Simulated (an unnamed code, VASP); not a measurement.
# YPt3 in two plane-wave programs

One calculation is typed for both programs; each brings its own data sets and cutoff. How far apart do they land?

Program: the unnamed code. Level of theory: plane waves, with VASP 6.6.1 beside it; relaxation of cell and atoms at PBEsol. Results are calculated unless marked as measured.

## 1. The starting structure

The structure is cubic, space group Pm-3m (No. 221). The conventional cell has a = 4.069 Å, b = 4.069 Å, c = 4.069 Å, α = 90.00°, β = 90.00°, γ = 90.00°. Nearest to Pt lie 8 Pt at 2.88 Å and 4 Y at 2.88 Å. Nearest to Y lie 12 Pt at 2.88 Å. Farther neighbours are not listed.

As a file:

```
Pt Y
1.0
     4.06900    0.00000    0.00000
     0.00000    4.06900    0.00000
     0.00000    0.00000    4.06900
Pt Y
3 1
Direct
  0.50000 0.50000 0.00000
  0.50000 0.00000 0.50000
  0.00000 0.50000 0.50000
  0.00000 0.00000 0.00000
```

## 2. The unnamed code: relaxation of cell and atoms, PBEsol

The unnamed code runs on its default PAW (the set named soft_2) files.

The relaxed volume is the usual yardstick between codes: its relative difference is about their pressure difference at one cell divided by the bulk modulus.

Contents of input.yaml:

```yaml
crystal:
  lattice:
    - [4.069, 0.0, 0.0]
    - [0.0, 4.069, 0.0]
    - [0.0, 0.0, 4.069]
  atoms:
    - { symbol: Pt, position: [0.5, 0.5, 0.0] }
    - { symbol: Pt, position: [0.5, 0.0, 0.5] }
    - { symbol: Pt, position: [0.0, 0.5, 0.5] }
    - { symbol: "Y", position: [0.0, 0.0, 0.0] }
hamiltonian:
  xc: pbesol
  pseudopotentials: { kind: paw }
kpoints:
  mp_grid: { grid: [6, 6, 6] }
scf:
  occupations: { method: fermi_dirac, width: 0.05 }
relax:
  f_tol: 0.01
  max_steps: 60
  cell: { stress_tol: 0.05 }
output:
  forces: true
  stress: true
```

Launch:

```sh
dft run input.yaml --threads 4 --pin off --max-ram 9216MiB --backend cpu --events-out ev --progress --plain --runs-dir out
```

Numbers of over 12 decimals in the logs are rounded to 6 here.

Log:

```text
Engine: dft, aarch64-unknown-linux-gnu
Pseudopotentials: kind: paw
Pseudopotential: Pt, paw, valence charge 18, recommended cutoff 420 eV (normal), Pt.paw
Pseudopotential: Y, paw, valence charge 11, recommended cutoff 420 eV (normal), Y.paw
Functional definition: PBEsol
  exchange = pbesol_x
  correlation = pbesol_c
Crystal: 4 atoms, lattice volume = 67.369 Å³
Basis set: ecut = 420 eV, 1357 PW (Γ), exchange–correlation on 60×60×60 points (8 copies of the dense FFT grid, shifted against one another)
Bands: 39, of which v1, the nominal top of the filled ones, is band 33 counted from 1 (32 counted from 0)
Symmetry: 48 space group operations
Space group: Pm-3m (ITA 221), of the structure as read, at distance tolerance 4.1e-5 Å
k-points: 20 of 216
Non-local potential: Pt, projectors of the file, l = 0: 3, l = 1: 2, l = 2: 2, l = 3: 1
Non-local potential: Y, projectors of the file, l = 0: 3, l = 1: 2, l = 2: 2, l = 3: 1
PAW form: soft (Blöchl's): semilocal exchange-correlation on the pseudo side does not see the compensation charge
PAW frozen core: Pt, regenerated for the run's functional, and the local potential with it (the file was generated under x = pbe(κ = 0.804, μ = 0.219515), c = pbe(β = 0.066725))
PAW frozen core: Y, regenerated for the run's functional, and the local potential with it (the file was generated under x = pbe(κ = 0.804, μ = 0.219515), c = pbe(β = 0.066725))
PAW one-centre angular grid: Pt, 590 points (default); XC on 64 Gauss nodes
PAW one-centre angular grid: Y, 590 points (default); XC on 64 Gauss nodes
Initial density: superposition of atomic densities (neutral atoms: chi_scale 0, normalization atom), corrected by the library's trained network
Initial wavefunctions: pseudopotential atomic-orbital guess
Functional: x = pbesol(κ = 0.804, μ = 0.123457), c = pbesol(β = 0.046)
SCF iter   1: F=—  HF=-40950.537712 eV  |F-HF|=—  |Δ(HF+E_count)|=         —  Δρ=6.86e-3  dr2=3.80e-2  ethr=1.77e-3  ⟨swp⟩=6.0  Hψ=2653  notcnv=0
preconditioner: auto → Kerker (q_TF=auto, 2.712 Å⁻¹)  [metal: Δε(μ)=0.046 eV  Ē_g=9.625 eV  σ=0.050 eV  W_gap=0.22  n_scr=26 (ndim 8)  ℏωp=28.3 eV  f_vac=0.000  D(μ)=3.09/eV (n_scr^D=26)]
SCF iter   2: F=—  HF=-40950.533357 eV  |F-HF|=—  |Δ(HF+E_count)|=   4.35e-3  Δρ=3.43e-3  dr2=1.02e-2  ethr=5.85e-5  ⟨swp⟩=1.6  Hψ=1015  notcnv=0
SCF iter   3: F=—  HF=-40950.531385 eV  |F-HF|=—  |Δ(HF+E_count)|=   1.97e-3  Δρ=6.01e-4  dr2=3.57e-4  ethr=1.57e-5  ⟨swp⟩=2.0  Hψ=982  notcnv=0
SCF iter   4: F=—  HF=-40950.531306 eV  |F-HF|=—  |Δ(HF+E_count)|=   7.97e-5  Δρ=1.56e-4  dr2=4.56e-5  ethr=5.50e-7  ⟨swp⟩=2.1  Hψ=1083  notcnv=0
SCF iter   5: F=—  HF=-40950.531292 eV  |F-HF|=—  |Δ(HF+E_count)|=   1.35e-5  Δρ=5.14e-5  dr2=1.39e-6  ethr=7.01e-8  ⟨swp⟩=2.0  Hψ=1047  notcnv=0
SCF iter   6: F=-40950.531292 eV  HF=-40950.531292 eV  |F-HF|=2.71e-8  |Δ(HF+E_count)|=   3.83e-7  Δρ=9.11e-6  dr2=5.37e-8  ethr=1.54e-10  ⟨swp⟩=3.0  Hψ=2857  notcnv=0
SCF 1 converged in 6 iterations: F = -40950.531292 eV  dr2 = 5.37e-8
  greatest PAW one-centre occupation: 1.000 electrons in one spin orbital (limit 2), on the Pt atom at site 1 (counted from 0), in its partial waves of l = 0
relax step   1: F+E_penalty+E_count = -40950.53129166 eV  Δ(F+E_penalty+E_count) = +0.000e0 eV  max|allowed force component| = 7.836e-29 eV/Å  Δτ_max = 0.0000 Å  P = -1.007 GPa  Ω = 67.369 Å³  (6 SCF iters, dr2 threshold 1.00e-7 eV, accepted)
[...]
relax step   2: F+E_penalty+E_count = -40950.52570810 eV  Δ(F+E_penalty+E_count) = +5.584e-3 eV  max|allowed force component| = 2.795e-28 eV/Å  Δτ_max = 0.0000 Å  P = +2.638 GPa  Ω = 66.162 Å³  energy of the carried Pulay correction = +3.141e-4 eV  (6 SCF iters, dr2 threshold 4.00e-7 eV, rejected (line search))
[...]
relax step   3: F+E_penalty+E_count = -40950.53247315 eV  Δ(F+E_penalty+E_count) = -1.181e-3 eV  max|allowed force component| = 1.604e-29 eV/Å  Δτ_max = 0.0000 Å  P = -0.026 GPa  Ω = 67.032 Å³  energy of the carried Pulay correction = +8.734e-5 eV  (8 SCF iters, accepted)
[...]
relax step   4: F+E_penalty+E_count = -40950.53240764 eV  Δ(F+E_penalty+E_count) = +6.550e-5 eV  max|allowed force component| = 3.340e-29 eV/Å  Δτ_max = 0.0000 Å  P = -0.026 GPa  Ω = 67.032 Å³  stress off target by 2.57e-2 GPa  SCF on the basis re-selected at this cell (its energy is not comparable with the rows above)  (8 SCF iters)
basis re-selected at this cell: Δ(F+E_penalty+E_count) = +6.550e-5 eV, ΔP = +0.000 GPa vs the last step (what re-selecting the basis moved, of the pressure what is left beyond the Pulay correction that the steps carried, after the strain that the cell walked since its last selection, with what the two solves' SCF thresholds leave and, on support functions, any second-order correction that the steps lacked; it is no m [...]
SCF converged after 8 iterations
Free energy (F): -40950.532408 eV
Harris-Foulkes:  -40950.532408 eV  (|F-HF|=0.00e0)
Internal energy: -40950.506872 eV  (E = F + TS)
E sigma→0 (E₀):  -40950.519640 eV
Entropy (-TS):   -0.025535 eV (-6.384 meV/atom)
Fermi energy:    19.881387 eV
--- Per-component energies (eV) ---
  E_band       = -547.332329
  E_kinetic    = 2227.043550
  E_local      = -5462.659882  (includes V_loc(G=0)·N_el)
  E_nonlocal   = 659.877237
  E_hartree    = 2034.747599
  E_xc         = -957.021822
  E_vxc        = -1111.051308  (∫ρ·V_xc dr)
  E_paw        = -30723.322780  (= ΣΔE_a)
  E_vpaw       = -930.037743  (= ΣTr[D̂ρ^β])
  E_aug_tail   = 0.000619  (compensation charges beyond the density's cutoff)
  E_ewald      = -8730.181109
  E_core_change = 1.009716  (= ΣΔE_core)
  E_smearing   = -0.025535  (= −TS)
  E_closure    = 0.000000  (closes the sum)
  Σ components = -40950.532408   (vs F -40950.532408, Δ=0.00e0)
--- Forces (eV/Å), atoms counted from 1 ---
  atom   1  Pt    -0.00000000     0.00000000     0.00000000
  atom   2  Pt    -0.00000000     0.00000000     0.00000000
  atom   3  Pt     0.00000000     0.00000000    -0.00000000
  atom   4  Y     -0.00000000    -0.00000000    -0.00000000
  max |Σ_I F_I| component: 7.68e-29 eV/Å
--- Stress (GPa, compression-positive) ---
       -0.025662       0.000000      -0.000000
        0.000000      -0.025662      -0.000000
        0.000000      -0.000000      -0.025662
  P = ⅓ Tr σ = -0.0257 GPa (-0.257 kbar)
--- Relaxed structure (3 steps of the walk, 2 accepted, 1 SCFs on fresh bases) ---
  F+E_penalty+E_count = -40950.53240764 eV   max|allowed force component| = 3.340e-29 eV/Å   (the final SCF, on the basis selected at the relaxed cell)
  cell:  # Å, volume = 67.0316 Å³
    - [4.062186, 0, 0]
    - [0, 4.062186, 0.0]
    - [0, 0.0, 4.062186]
  atoms:
    - { symbol: Pt, position: [0.5, 0.5, 0] }
    - { symbol: Pt, position: [0.5, 0, 0.5] }
    - { symbol: Pt, position: [0, 0.5, 0.5] }
    - { symbol: Y, position: [0, 0, 0] }
```

The job ended after 2.5 s (4 threads of Arm Neoverse V2, shared host; peak memory 0.4 GiB).

## 3. VASP: relaxation of cell and atoms, PBEsol

The same cell, functional, mesh and smearing now go to VASP, with its own data sets and cutoff.

Lines of VASP's logs that name or quote its potential files are left out.

Contents of INCAR:

```
SYSTEM = YPt3
PREC = Accurate
ENCUT = 520
EDIFF = 1E-06
NELM = 100
ISMEAR = -1
SIGMA = 0.05
LREAL = .FALSE.
ALGO = Normal
GGA = PS
NBANDS = 26
LORBIT = 11
LWAVE = .FALSE.
LCHARG = .FALSE.
KPAR = 2
IBRION = 2
NSW = 60
ISIF = 3
EDIFFG = -0.01
```

Contents of POSCAR:

```
YPt3
1.0
    4.0690000000      0.0000000000      0.0000000000
    0.0000000000      4.0690000000      0.0000000000
    0.0000000000      0.0000000000      4.0690000000
Pt Y
3 1
Direct
    0.5000000000      0.5000000000      0.0000000000
    0.5000000000      0.0000000000      0.5000000000
    0.0000000000      0.5000000000      0.5000000000
    0.0000000000      0.0000000000      0.0000000000
```

Contents of KPOINTS:

```
Automatic mesh
0
Gamma
6 6 6
0 0 0
```

Potentials, in the order of the species: Pt and Y_sv (PBE family, release 64).

Launch:

```sh
mpirun -np 2 vasp_std
```

Log:

```text
[banner, memory and clock lines left out]
running    2 mpi-ranks, on    1 nodes
 distrk:  each k-point on    1 cores,    2 groups
 distr:  one band on    1 cores,    1 groups

 POSCAR found type information on POSCAR PtY
 POSCAR found :  2 types and       4 ions
|                                                                             |
|               ----> ADVICE to this user running VASP <----                  |
|                                                                             |
|     You enforced a specific xc type in the INCAR file but a different       |
|     [... a line on the potential file left out ...]
|     I HOPE YOU KNOW WHAT YOU ARE DOING!                                     |
|                                                                             |

 LDA part: xc-table for (Slater+PW92), standard interpolation
 POSCAR, INCAR and KPOINTS ok, starting setup
 FFT: planning ... GRIDC
 FFT: planning ... GRID_SOFT
 FFT: planning ... GRID
 WAVECAR not read
 entering main loop
       N       E                     dE             d eps       ncg     rms          rms(c)
DAV:   1     0.234914934233E+03    0.23491E+03   -0.21441E+04  1040   0.154E+03
DAV:   2    -0.227703249243E+02   -0.25769E+03   -0.25028E+03  1208   0.338E+02
DAV:   3    -0.332377257257E+02   -0.10467E+02   -0.10293E+02  1382   0.561E+01
DAV:   4    -0.334929483873E+02   -0.25522E+00   -0.25472E+00  1306   0.809E+00
DAV:   5    -0.334987618263E+02   -0.58134E-02   -0.58124E-02  1330   0.110E+00    0.533E+01
DAV:   6    -0.319602910186E+02    0.15385E+01   -0.70609E+00  1194   0.150E+01    0.225E+01
DAV:   7    -0.317520575005E+02    0.20823E+00   -0.87563E-01  1134   0.500E+00    0.129E+01
DAV:   8    -0.317220443819E+02    0.30013E-01   -0.25519E-01  1300   0.309E+00    0.224E+00
DAV:   9    -0.317169569487E+02    0.50874E-02   -0.44661E-02  1104   0.124E+00    0.160E+00
DAV:  10    -0.317164192216E+02    0.53773E-03   -0.33334E-03  1134   0.338E-01    0.120E-01
DAV:  11    -0.317164379461E+02   -0.18724E-04   -0.15494E-04  1162   0.898E-02    0.103E-01
DAV:  12    -0.317164341444E+02    0.38018E-05   -0.17576E-05  1210   0.254E-02    0.570E-03
DAV:  13    -0.317164340896E+02    0.54786E-07   -0.15733E-06   938   0.590E-03
   1 F= -.31716434E+02 E0= -.31703507E+02  d E =-.317164E+02
 curvature:   0.00 expect dE= 0.000E+00 dE for cont linesearch  0.000E+00
 trial: gam= 0.00000 g(F)=  0.000E+00 g(S)=  0.105E-01 ort = 0.000E+00 (trialstep = 0.100E+01)
 search vector abs. value=  0.105E-01
 bond charge predicted
       N       E                     dE             d eps       ncg     rms          rms(c)
DAV:   1    -0.318628063191E+02   -0.14637E+00   -0.30145E+00  1040   0.125E+01    0.438E+00
DAV:   2    -0.317288402713E+02    0.13397E+00   -0.82539E-01  1184   0.527E+00    0.141E+00
DAV:   3    -0.317125999081E+02    0.16240E-01   -0.40454E-02  1298   0.115E+00    0.516E-01
DAV:   4    -0.317098940036E+02    0.27059E-02   -0.26543E-02  1482   0.709E-01    0.685E-01
DAV:   5    -0.317104249414E+02   -0.53094E-03   -0.16713E-03  1176   0.219E-01    0.335E-01
DAV:   6    -0.317110555463E+02   -0.63060E-03   -0.13027E-03  1642   0.114E-01    0.112E-01
DAV:   7    -0.317111048546E+02   -0.49308E-04   -0.74395E-05  1136   0.459E-02    0.726E-02
DAV:   8    -0.317111419816E+02   -0.37127E-04   -0.60017E-05  1452   0.414E-02    0.157E-02
DAV:   9    -0.317111419927E+02   -0.11120E-07   -0.94834E-07   738   0.549E-03
   2 F= -.31711142E+02 E0= -.31698622E+02  d E =0.529210E-02
 trial-energy change:    0.005292  1 .order    0.005472   -0.010500    0.021444
 step:   0.3362(harm=  0.3287)  dis= 0.00000  next Energy=   -31.718206 (dE=-0.177E-02)
 bond charge predicted
       N       E                     dE             d eps       ncg     rms          rms(c)
DAV:   1    -0.317862182759E+02   -0.75076E-01   -0.13244E+00  1040   0.833E+00    0.312E+00
DAV:   2    -0.317269323703E+02    0.59286E-01   -0.37959E-01  1210   0.358E+00    0.115E+00
DAV:   3    -0.317189903584E+02    0.79420E-02   -0.20074E-02  1306   0.812E-01    0.403E-01
DAV:   4    -0.317177392116E+02    0.12511E-02   -0.15103E-02  1482   0.516E-01    0.464E-01
DAV:   5    -0.317178561491E+02   -0.11694E-03   -0.69948E-04  1186   0.139E-01    0.287E-01
DAV:   6    -0.317181926536E+02   -0.33650E-03   -0.32149E-04  1726   0.675E-02    0.600E-02
DAV:   7    -0.317182213887E+02   -0.28735E-04   -0.48838E-05  1340   0.356E-02    0.244E-02
DAV:   8    -0.317182236875E+02   -0.22988E-05   -0.89731E-06  1482   0.121E-02    0.449E-03
DAV:   9    -0.317182235841E+02    0.10339E-06   -0.38981E-07   608   0.320E-03
   3 F= -.31718224E+02 E0= -.31705439E+02  d E =-.178949E-02
 curvature:  -0.16 expect dE=-0.201E-07 dE for cont linesearch -0.201E-07
 trial: gam=-0.00340 g(F)=  0.413E-63 g(S)=  0.122E-06 ort = 0.358E-04 (trialstep = 0.867E+00)
 search vector abs. value=  0.101E-09
 reached required accuracy - stopping structural energy minimisation
```

Parts of OUTCAR (step 3):

```text
ion  position               nearest neighbor table
   1  0.500  0.500  0.000-   2 2.88   3 2.88   4 2.88   2 2.88   3 2.88   2 2.88   4 2.88   2 2.88
                             3 2.88   4 2.88   3 2.88   4 2.88
   2  0.500  0.000  0.500-   1 2.88   3 2.88   4 2.88   1 2.88   4 2.88   1 2.88   3 2.88   1 2.88
                             3 2.88   4 2.88   4 2.88   3 2.88
   3  0.000  0.500  0.500-   1 2.88   2 2.88   4 2.88   1 2.88   4 2.88   2 2.88   4 2.88   4 2.88
                             1 2.88   2 2.88   1 2.88   2 2.88
   4  0.000  0.000  0.000-   1 2.88   2 2.88   3 2.88   2 2.88   3 2.88   1 2.88   3 2.88   3 2.88
                             1 2.88   2 2.88   2 2.88   1 2.88

  LATTYP: Found a simple cubic cell.
 ALAT       =     4.0690000000

 Subroutine GETGRP returns: Found 48 space group operations
 (whereof 48 operations were pure point group operations)

The static configuration has the point symmetry O_h .

 Found     20 irreducible k-points:

   k-points           NKPTS =     20   k-points in BZ     NKDIM =     20   number of bands    NBANDS=     26

   dimension x,y,z NGX =    30 NGY =   30 NGZ =   30
   dimension x,y,z NGXF=    60 NGYF=   60 NGZF=   60

   ENCUT  =  520.0 eV  38.22 Ry    6.18 a.u.   7.57  7.57  7.57*2*pi/ulx,y,z

   NELECT =      41.0000    total number of electrons

 k-points in reciprocal lattice and weights: Automatic mesh
   0.00000000  0.00000000  0.00000000       0.005
   0.16666667  0.00000000  0.00000000       0.028
   0.33333333  0.00000000  0.00000000       0.028
   0.50000000  0.00000000  0.00000000       0.014
   0.16666667  0.16666667  0.00000000       0.056
   0.33333333  0.16666667  0.00000000       0.111
   0.50000000  0.16666667  0.00000000       0.056
   0.33333333  0.33333333  0.00000000       0.056
   0.50000000  0.33333333  0.00000000       0.056
[...]
0.50000000  0.50000000  0.33333333       0.028
   0.50000000  0.50000000  0.50000000       0.005

 average (electrostatic) potential at core
       1 -64.8026       2 -64.8026       3 -64.8026       4 -30.2663

 E-fermi :   8.6133

 k-point     1 :       0.0000    0.0000    0.0000
  band No.  band energies     occupation
    ...
     13       6.0397      2.00000
     14       6.0397      2.00000
     15       7.6940      2.00000
     16       7.6940      2.00000
     17       8.5816      1.30646
     18       9.0590      0.00027
     19       9.0590      0.00027
     20       9.0590      0.00027
     21      11.5350      0.00000
     22      11.5350      0.00000
    ...

 k-point     2 :       0.1667    0.0000    0.0000
  band No.  band energies     occupation
    ...
     15       7.4499      2.00000
     16       7.7069      2.00000
     17       8.1666      1.99974
     18       8.1666      1.99974
     19       8.3049      1.99582
     20       9.0598      0.00026
     21       9.6287      0.00000
     22      11.8253      0.00000
     23      11.8253      0.00000
     24      12.6472      0.00000
    ...

 k-point     3 :       0.3333    0.0000    0.0000
  band No.  band energies     occupation
    ...
     16       6.9137      2.00000
     17       6.9137      2.00000
     18       7.3468      2.00000
     19       7.3618      2.00000
     20       7.9001      2.00000
     21       9.0614      0.00026
     22      11.3564      0.00000
     23      11.3564      0.00000
     24      12.3436      0.00000
     25      13.3450      0.00000
    ...

  Total       -0.0018389     -0.0018389     -0.0018389      0.0000000      0.0000000     -0.0000000
  in kB       -0.0440210     -0.0440210     -0.0440210      0.0000000      0.0000000     -0.0000000
  external PRESSURE =      -0.0440210 kB  Pullay stress =       0.0000000 kB

  energy-cutoff  :      520.00
  volume of cell :       66.93
      direct lattice vectors                 reciprocal lattice vectors
     4.060111172 -0.000000000 -0.000000000     0.246298675  0.000000000  0.000000000
    -0.000000000  4.060111172  0.000000000     0.000000000  0.246298675  0.000000000
    -0.000000000 -0.000000000  4.060111172     0.000000000 -0.000000000  0.246298675

 POSITION                                       TOTAL-FORCE (eV/Angst)
 -----------------------------------------------------------------------------------
      2.03006      2.03006      0.00000         0.000000      0.000000      0.000000
      2.03006     -0.00000      2.03006         0.000000     -0.000000      0.000000
     -0.00000      2.03006      2.03006        -0.000000      0.000000      0.000000
      0.00000      0.00000      0.00000         0.000000      0.000000      0.000000
 -----------------------------------------------------------------------------------
    total drift:                                0.000000      0.000000     -0.000000

  FREE ENERGIE OF THE ION-ELECTRON SYSTEM (eV)
  ---------------------------------------------------
  free  energy   TOTEN  =       -31.7182235841 eV

  energy  without entropy=      -31.6926552644  energy(sigma->0) =      -31.70543942

 reached required accuracy - stopping structural energy minimisation

 total charge
# of ion       s       p       d       f       tot
--------------------------------------------------
    1        0.683   0.520   8.095   0.000   9.298
    2        0.683   0.520   8.095   0.000   9.298
    3        0.683   0.520   8.095   0.000   9.298
    4        2.268   6.544   1.231   0.115  10.158
--------------------------------------------------
tot          4.317   8.104  25.517   0.115  38.053

[... 3 further parts left out ...]
```

## 4. Differences

Known differences besides the PAW data sets themselves: both relaxations stop at a tolerance, which leaves soft axes loose, and VASP keeps its plane-wave basis; the data sets hold 65 valence electrons in the unnamed code (default PAW (the set named soft_2) files) and 41 in VASP; the cutoff is 420 eV in the unnamed code and 520 eV in VASP; the unnamed code makes its cores anew for this functional, VASP keeps those of its PBE data sets; VASP leaves aspherical gradient terms in its spheres out (LASPH is not set), the unnamed code keeps them; the unnamed code adds a Pulay correction to the stress that steers its cell, VASP none. Total energies have different zeros and are not compared.

Compared:

```csv
quantity,unnamed code,VASP,difference
volume (Å³),67.03,66.93,+0.15 %
"edge a after relaxation, in the typed setting (Å)",4.062,4.060,+0.05 %
```

The walks stopped with -0.03 GPa left in the unnamed code and 0.00 GPa in VASP; each walk ends within a tolerance, so the volume difference is uncertain by about these residues over the bulk modulus, most in soft cells.

## 5. What came out

- difference in volume (relaxation of cell and atoms, PBEsol): 0.15 %

What this shows: The difference in volume is 0.15 % (relaxation of cell and atoms, PBEsol), within the 1.2 % picked in this series as the mark of a large difference, as far as the stopping tolerances let one tell. Differences of this kind measure data sets and numerical settings, not the functional's error against experiment.

[Lines on the potential files, build, host, timing and source positions are cut from VASP's logs without a mark.]

[Logs are printed without paths, hosts, clocks, repeated set-up lines and the standing remarks that a program may print on its own settings, such as how far it seeks lower states.]

[Hosts, paths, dates, database ids (printed as entryN), source tags and the programs' standing remarks are cut or masked in the printed files.]
